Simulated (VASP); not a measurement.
# LaI (P6_3/mmc) in VASP: a series of runs

LaI is run at these levels: r2SCAN; tasks: single point.

Everything below comes from runs of VASP 6.6.1. Logs are shortened: lines on timing, memory, paths and dates and some standing lists are left out, and cuts for length are marked.

### Step 1. The cell of the first run

Symmetry: P6_3/mmc, No. 194, hexagonal system. Conventional cell: a = 3.985 Å, b = 3.985 Å, c = 9.763 Å, α = 90.00°, β = 90.00°, γ = 120.00°. La (site symmetry -3m) has 6 I at 3.35 Å and 6 La at 3.98 Å within 4.4 Å. Within 4.4 Å of I (site symmetry -6m2) lie 6 La at 3.35 Å and 6 I at 3.98 Å.

### Step 2. Single point, r2SCAN

File POSCAR:

```
LaI
1.0
    3.9849526699      0.0000000000      0.0000000000
   -1.9924763349      3.4510702450      0.0000000000
    0.0000000000      0.0000000000      9.7632035094
La I
2 2
Direct
    0.0000000000      0.0000000000      0.0000000000
    0.0000000000      0.0000000000      0.5000000000
    0.3333333333      0.6666666667      0.2500000000
    0.6666666667      0.3333333333      0.7500000000
```

File INCAR.step1:

```
ALGO = Normal
EDIFF = 1E-4
ENCUT = 520
GGA = PE
ISMEAR = -1
LASPH = T
LCHARG = F
LREAL = F
LWAVE = T
NBANDS = 26
NELM = 80
PREC = Accurate
SIGMA = 0.1
```

File INCAR.step2:

```
ALGO = Normal
EDIFF = 1E-7
ENCUT = 520
ISIF = 2
ISMEAR = -1
ISTART = 1
LASPH = T
LCHARG = F
LMIXTAU = T
LREAL = F
LWAVE = F
METAGGA = R2SCAN
NBANDS = 26
NELM = 80
PREC = Accurate
SIGMA = 0.1
```

File KPOINTS:

```
k-points
0
Gamma
  9 9 4
```

Potentials or basis: VASP PAW PBE potentials, release 64 (La, I).

On the command line:

```
$ cat potpaw_PBE.64/La/POTCAR potpaw_PBE.64/I/POTCAR > POTCAR
$ cp INCAR.step1 INCAR
$ mpirun -np 1 vasp_std > vasp.out
$ cp INCAR.step2 INCAR
$ mpirun -np 1 vasp_std > vasp.out
```

OUTCAR:

```text
EDIFF = 1E-7
   ENCUT = 520
   ISIF = 2
   ISMEAR = -1
   ISTART = 1
   LASPH = T
   LREAL = F
   METAGGA = R2SCAN
   NELM = 80
   PREC = Accurate

 ion  position               nearest neighbor table
   1  0.000  0.000  0.000-   3 3.35   4 3.35   3 3.35   4 3.35   4 3.35   3 3.35
   2  0.000  0.000  0.500-   3 3.35   4 3.35   3 3.35   4 3.35   4 3.35   3 3.35
   3  0.333  0.667  0.250-   1 3.35   2 3.35   1 3.35   2 3.35   1 3.35   2 3.35
   4  0.667  0.333  0.750-   1 3.35   2 3.35   1 3.35   2 3.35   1 3.35   2 3.35

  LATTYP: Found a hexagonal cell.
 ALAT       =     3.9849526699
 C/A-ratio  =     2.4500174326

  Lattice vectors:

 A1 = (   3.9849526699,   0.0000000000,   0.0000000000)
 A2 = (  -1.9924763349,   3.4510702450,   0.0000000000)
 A3 = (   0.0000000000,   0.0000000000,   9.7632035094)

Analysis of symmetry for initial positions (statically):
=====================================================================
 Subroutine PRICEL returns:
 Original cell was already a primitive cell.

 Routine SETGRP: Setting up the symmetry group for a
 hexagonal supercell.

 Subroutine GETGRP returns: Found 24 space group operations
 (whereof 12 operations were pure point group operations)
 out of a pool of 24 trial point group operations.

The static configuration has the point symmetry D_3d.
 The point group associated with its full space group is D_6h.

Analysis of symmetry for dynamics (positions and initial velocities):
=====================================================================
 Subroutine PRICEL returns:
 Original cell was already a primitive cell.

 Routine SETGRP: Setting up the symmetry group for a
 hexagonal supercell.

 Subroutine GETGRP returns: Found 24 space group operations
 (whereof 12 operations were pure point group operations)
 out of a pool of 24 trial point group operations.

The dynamic configuration has the point symmetry D_3d.
 The point group associated with its full space group is D_6h.

 Subroutine INISYM returns: Found 24 space group operations
 (whereof 12 operations are pure point group operations),
 and found     1 'primitive' translations

----------------------------------------------------------------------------------------

                                     Primitive cell

  volume of cell :     134.2670

  direct lattice vectors                    reciprocal lattice vectors
     3.984952670  0.000000000  0.000000000     0.250944009  0.144882591  0.000000000
    -1.992476335  3.451070245  0.000000000     0.000000000  0.289765183  0.000000000
     0.000000000  0.000000000  9.763203509     0.000000000  0.000000000  0.102425397

  length of vectors
     3.984952670  3.984952670  9.763203509     0.289765183  0.289765183  0.102425397

  position of ions in fractional coordinates (direct lattice)
     0.000000000  0.000000000  0.000000000
     0.000000000  0.000000000  0.500000000
     0.333333333  0.666666667  0.250000000
     0.666666667  0.333333333  0.750000000

  ion indices of the primitive-cell ions
   primitive index   ion index
                 1           1
                 2           2
                 3           3
                 4           4

----------------------------------------------------------------------------------------

 KPOINTS: k-points

Automatic generation of k-mesh.
 Grid dimensions read from file:
 generate k-points for:    9    9    4

 Generating k-lattice:

  Cartesian coordinates                     Fractional coordinates (reciprocal lattice)
     0.027882668  0.016098066  0.000000000     0.111111111  0.000000000  0.000000000
     0.000000000  0.032196131  0.000000000     0.000000000  0.111111111  0.000000000
     0.000000000  0.000000000  0.025606349     0.000000000  0.000000000  0.250000000

  Length of vectors
     0.032196131  0.032196131  0.025606349

  Shift w.r.t. Gamma in fractional coordinates (k-lattice)
     0.000000000  0.000000000  0.000000000

 Subroutine IBZKPT returns following result:
 ===========================================

 Found     36 irreducible k-points:

 Following reciprocal coordinates:
            Coordinates               Weight
  0.000000  0.000000  0.000000      1.000000
  0.111111  0.000000  0.000000      6.000000
  0.222222  0.000000  0.000000      6.000000
  0.333333  0.000000  0.000000      6.000000
  0.444444  0.000000  0.000000      6.000000
  0.111111  0.111111  0.000000      6.000000
[... 16 lines left out ...]
  0.333333  0.222222  0.250000     24.000000
  0.333333  0.333333  0.250000      4.000000
 [... further k-points ...]
   k-points           NKPTS =     36   k-points in BZ     NKDIM =     36   number of bands    NBANDS=     26
   number of dos      NEDOS =    301   number of ions     NIONS =      4
   total plane-waves  NPLWV =  72000
   dimension x,y,z NGX =    30 NGY =   30 NGZ =   80
   dimension x,y,z NGXF=    60 NGYF=   60 NGZF=  160
   ions per type =               2   2
   NGX,Y,Z   is equivalent  to a cutoff of  12.52, 12.52, 13.62 a.u.
   NGXF,Y,Z  is equivalent  to a cutoff of  25.03, 25.03, 27.24 a.u.
 SYSTEM =  unknown system
   PREC   = accura    normal or accurate (medium, high low for compatibility)
   ISTART =      1    job   : 0-new  1-cont  2-samecut
   ICHARG =      0    charge: 1-file 2-atom 10-const
   ISPIN  =      1    spin polarized calculation?
   LNONCOLLINEAR =      F non collinear calculations
   LSORBIT =      F    spin-orbit coupling
   LASPH  =      T    aspherical Exc in radial PAW
   ENCUT  =  520.0 eV  38.22 Ry    6.18 a.u.   7.41  7.41 18.15*2*pi/ulx,y,z
   NELM   =     80;   NELMIN=  2; NELMDL=  0     # of ELM steps
   EDIFF  = 0.1E-06   stopping-criterion for ELM
   LREAL  =      F    real-space projection
   EDIFFG = 0.1E-05   stopping-criterion for IOM
   NSW    =      0    number of steps for IOM
   IBRION =     -1    ionic relax: 0-MD 1-quasi-New 2-CG
   NFREE  =      0    steps in history (QN), initial steepest desc. (CG)
   ISIF   =      2    stress and relaxation
   ISYM   =      2    0-nonsym 1-usesym 2-fastsym
   POTIM  = 0.5000    time-step for ionic-motion
   TEBEG  =    0.0;   TEEND  =   0.0 temperature during run
   PSTRESS=    0.0 pullay stress
   NELECT =      36.0000    total number of electrons
   NUPDOWN=      -1.0000    fix difference up-down
   EMIN   =  10.00;   EMAX   =-10.00  energy-range for DOS
   EFERMI =   0.00;   METHOD = LEGACY
   ISMEAR =    -1;   SIGMA  =   0.10  broadening in eV -4-tet -1-fermi 0-gaus
   EFERMI_NEDOS =   21; number of points for ismear=-14 and -15
   IALGO  =     38    algorithm
   IMIX   =      4    mixing-type and parameters
     AMIX     =   0.40;   BMIX     =  1.00
     AMIX_MAG =   1.60;   BMIX_MAG =  1.00
  volume/ion in A,a.u.               =      33.57       226.52
  Fermi-wavevector in a.u.,A,eV,Ry     =   1.055648  1.994886 15.162240  1.114393
  Thomas-Fermi vector in A             =   2.190854
   LORBIT       =      0    0 simple, 1 ext, 2 COOP (PROOUT), +10 PAW based schemes
   METAGGA = R2SCAN    functional components
   LHFCALC =     F    Hartree Fock is set to
   AEXX    =    0.0000 exact exchange contribution
   IVDW    =     0    specifies the selected vdW correction
   LEPSILON=     F    determine dielectric tensor
   LRPA    =     F    only Hartree local field effects (RPA)
 non-spin polarized calculation
  energy-cutoff  :      520.00
  volume of cell :      134.27
 maximum number of plane-waves:      3679
 NGX is ok and might be reduce to    30
   NGX = 15   NGY = 15   NGZ = 37

 number of electron      36.0000002 magnetization

 Free energy of the ion-electron system (eV)
  ---------------------------------------------------
  ext. energy  EPLUGINS =         0.00000000
  ---------------------------------------------------
  free energy    TOTEN  =      -113.66085608 eV

  energy without entropy =     -113.58432325  energy(sigma->0) =     -113.62258966

 E-fermi :   8.7345     XC(G=0): -10.0869

 val. band max:        8.7144256955   @ k =   0.2222   0.2222   0.2500
 cond. band min:       8.7585004350   @ k =   0.3333   0.3333   0.5000
 fundamental gap:      0.0440747395
 Fermi energy:         8.7344991257

 k-point     1 :       0.0000    0.0000    0.0000
  band No.  band energies     occupation
      1     -25.9837      2.00000
      2     -25.9788      2.00000
      3      -9.9807      2.00000
      4      -9.4873      2.00000
      5      -8.9123      2.00000
      6      -8.9123      2.00000
[... 18 lines left out ...]
     25      10.0263      0.00000
     26      10.2152      0.00000

 k-point     2 :       0.1111    0.0000    0.0000
  band No.  band energies     occupation
      1     -25.9753      2.00000
      2     -25.9706      2.00000
      3      -9.9292      2.00000
      4      -9.4697      2.00000
      5      -9.0365      2.00000
      6      -8.9918      2.00000
[... 18 lines left out ...]
     25      10.2186      0.00000
     26      10.2218      0.00000

 k-point     3 :       0.2222    0.0000    0.0000
  band No.  band energies     occupation
      1     -25.9540      2.00000
      2     -25.9497      2.00000
      3      -9.7944      2.00000
      4      -9.4249      2.00000
      5      -9.3086      2.00000
      6      -9.2089      2.00000
[... 18 lines left out ...]
     25      10.2445      0.00000
     26      10.2777      0.00000

 k-point     4 :       0.3333    0.0000    0.0000
  band No.  band energies     occupation
      1     -25.9295      2.00000
      2     -25.9257      2.00000
      3      -9.6672      2.00000
      4      -9.5359      2.00000
      5      -9.4451      2.00000
      6      -9.3704      2.00000
[... 18 lines left out ...]
     25      10.2828      0.00000
     26      10.3007      0.00000

 k-point     5 :       0.4444    0.0000    0.0000
  band No.  band energies     occupation
      1     -25.9134      2.00000
      2     -25.9100      2.00000
      3      -9.7655      2.00000
      4      -9.5900      2.00000
      5      -9.4776      2.00000
      6      -9.3371      2.00000
[... 18 lines left out ...]
     25      10.2377      0.00000
     26      10.3148      0.00000

 k-point     6 :       0.1111    0.1111    0.0000
  band No.  band energies     occupation
      1     -25.9604      2.00000
      2     -25.9560      2.00000
      3      -9.8355      2.00000
      4      -9.4384      2.00000
      5      -9.2233      2.00000
      6      -9.1366      2.00000
[... 427 lines left out ...]
 k-point    21 :       0.4444    0.1111    0.2500
  band No.  band energies     occupation
      1     -25.9087      2.00000
      2     -25.9063      2.00000
      3      -9.7256      2.00000
      4      -9.6082      2.00000
      5      -9.4363      2.00000
      6      -9.3489      2.00000
[... 18 lines left out ...]
     25      10.3200      0.00000
     26      10.3394      0.00000

 k-point    22 :       0.2222    0.2222    0.2500
  band No.  band energies     occupation
      1     -25.9182      2.00000
      2     -25.9157      2.00000
      3      -9.5755      2.00000
      4      -9.5468      2.00000
      5      -9.4504      2.00000
      6      -9.3724      2.00000
[... 18 lines left out ...]
     25      10.2429      0.00000
     26      10.3722      0.00000

 k-point    23 :       0.3333    0.2222    0.2500
  band No.  band energies     occupation
      1     -25.9059      2.00000
      2     -25.9036      2.00000
      3      -9.6238      2.00000
      4      -9.5284      2.00000
      5      -9.4306      2.00000
      6      -9.3427      2.00000
[... 18 lines left out ...]
     25      10.2880      0.00000
     26      10.3944      0.00000

 k-point    24 :       0.3333    0.3333    0.2500
  band No.  band energies     occupation
      1     -25.9016      2.00000
      2     -25.8993      2.00000
      3      -9.4974      2.00000
      4      -9.4974      2.00000
      5      -9.4072      2.00000
      6      -9.4021      2.00000
[... 18 lines left out ...]
     25      10.3777      0.00000
     26      10.3937      0.00000

 [... further k-points ...]
[... 5 lines left out ...]
  --------------------------------------------------------------------------------------
  -------------------------------------------------------------------------------------
  Total       -0.0192018     -0.0192018     -0.1022780     -0.0000000      0.0000000      0.0000000
  in kB       -0.2291308     -0.2291308     -1.2204597     -0.0000000      0.0000000      0.0000000
  external PRESSURE =      -0.5595738 kB  Pullay stress =       0.0000000 kB

 VOLUME and BASIS-vectors are now :
 -----------------------------------------------------------------------------
  energy-cutoff  :      520.00
  volume of cell :      134.27
      direct lattice vectors                 reciprocal lattice vectors
     3.984952670  0.000000000  0.000000000     0.250944009  0.144882591  0.000000000
    -1.992476335  3.451070245  0.000000000     0.000000000  0.289765183  0.000000000
     0.000000000  0.000000000  9.763203509     0.000000000  0.000000000  0.102425397

 POSITION                                       TOTAL-FORCE (eV/Angst)
 -----------------------------------------------------------------------------------
      0.00000      0.00000      0.00000         0.000000     -0.000000      0.000000
      0.00000      0.00000      4.88160         0.000000     -0.000000      0.000000
     -0.00000      2.30071      2.44080        -0.000000      0.000000     -0.000000
      1.99248      1.15036      7.32240         0.000000     -0.000000      0.000000
 -----------------------------------------------------------------------------------
    total drift:                               -0.000000     -0.000000     -0.000000

  FREE ENERGIE OF THE ION-ELECTRON SYSTEM (eV)
  ---------------------------------------------------
  free  energy   TOTEN  =      -113.6608560783 eV

  energy  without entropy=     -113.5843232487  energy(sigma->0) =     -113.62258966
```

Wall time 21 min (1 thread of Intel Xeon Platinum 8259CL at 2.50GHz (Skylake/Cascade Lake), shared host); peak memory 0.37 GiB.

What came out:

| Quantity | Value |
| --- | --- |
| Free energy | -113.6609 eV |
| Pressure | -0.1 GPa |
| Band gap on the k mesh | zero (bands 18 and 19 overlap by 0.16 eV) |

Caveat: the PAW data sets were made with another functional, which shifts forces and pressure a little; spin-orbit coupling is left out, which moves the levels of the heavy elements.

(Continued in part 2 of 2.)

The gap in the log of VASP goes by the Fermi energy; the results here count the filled bands.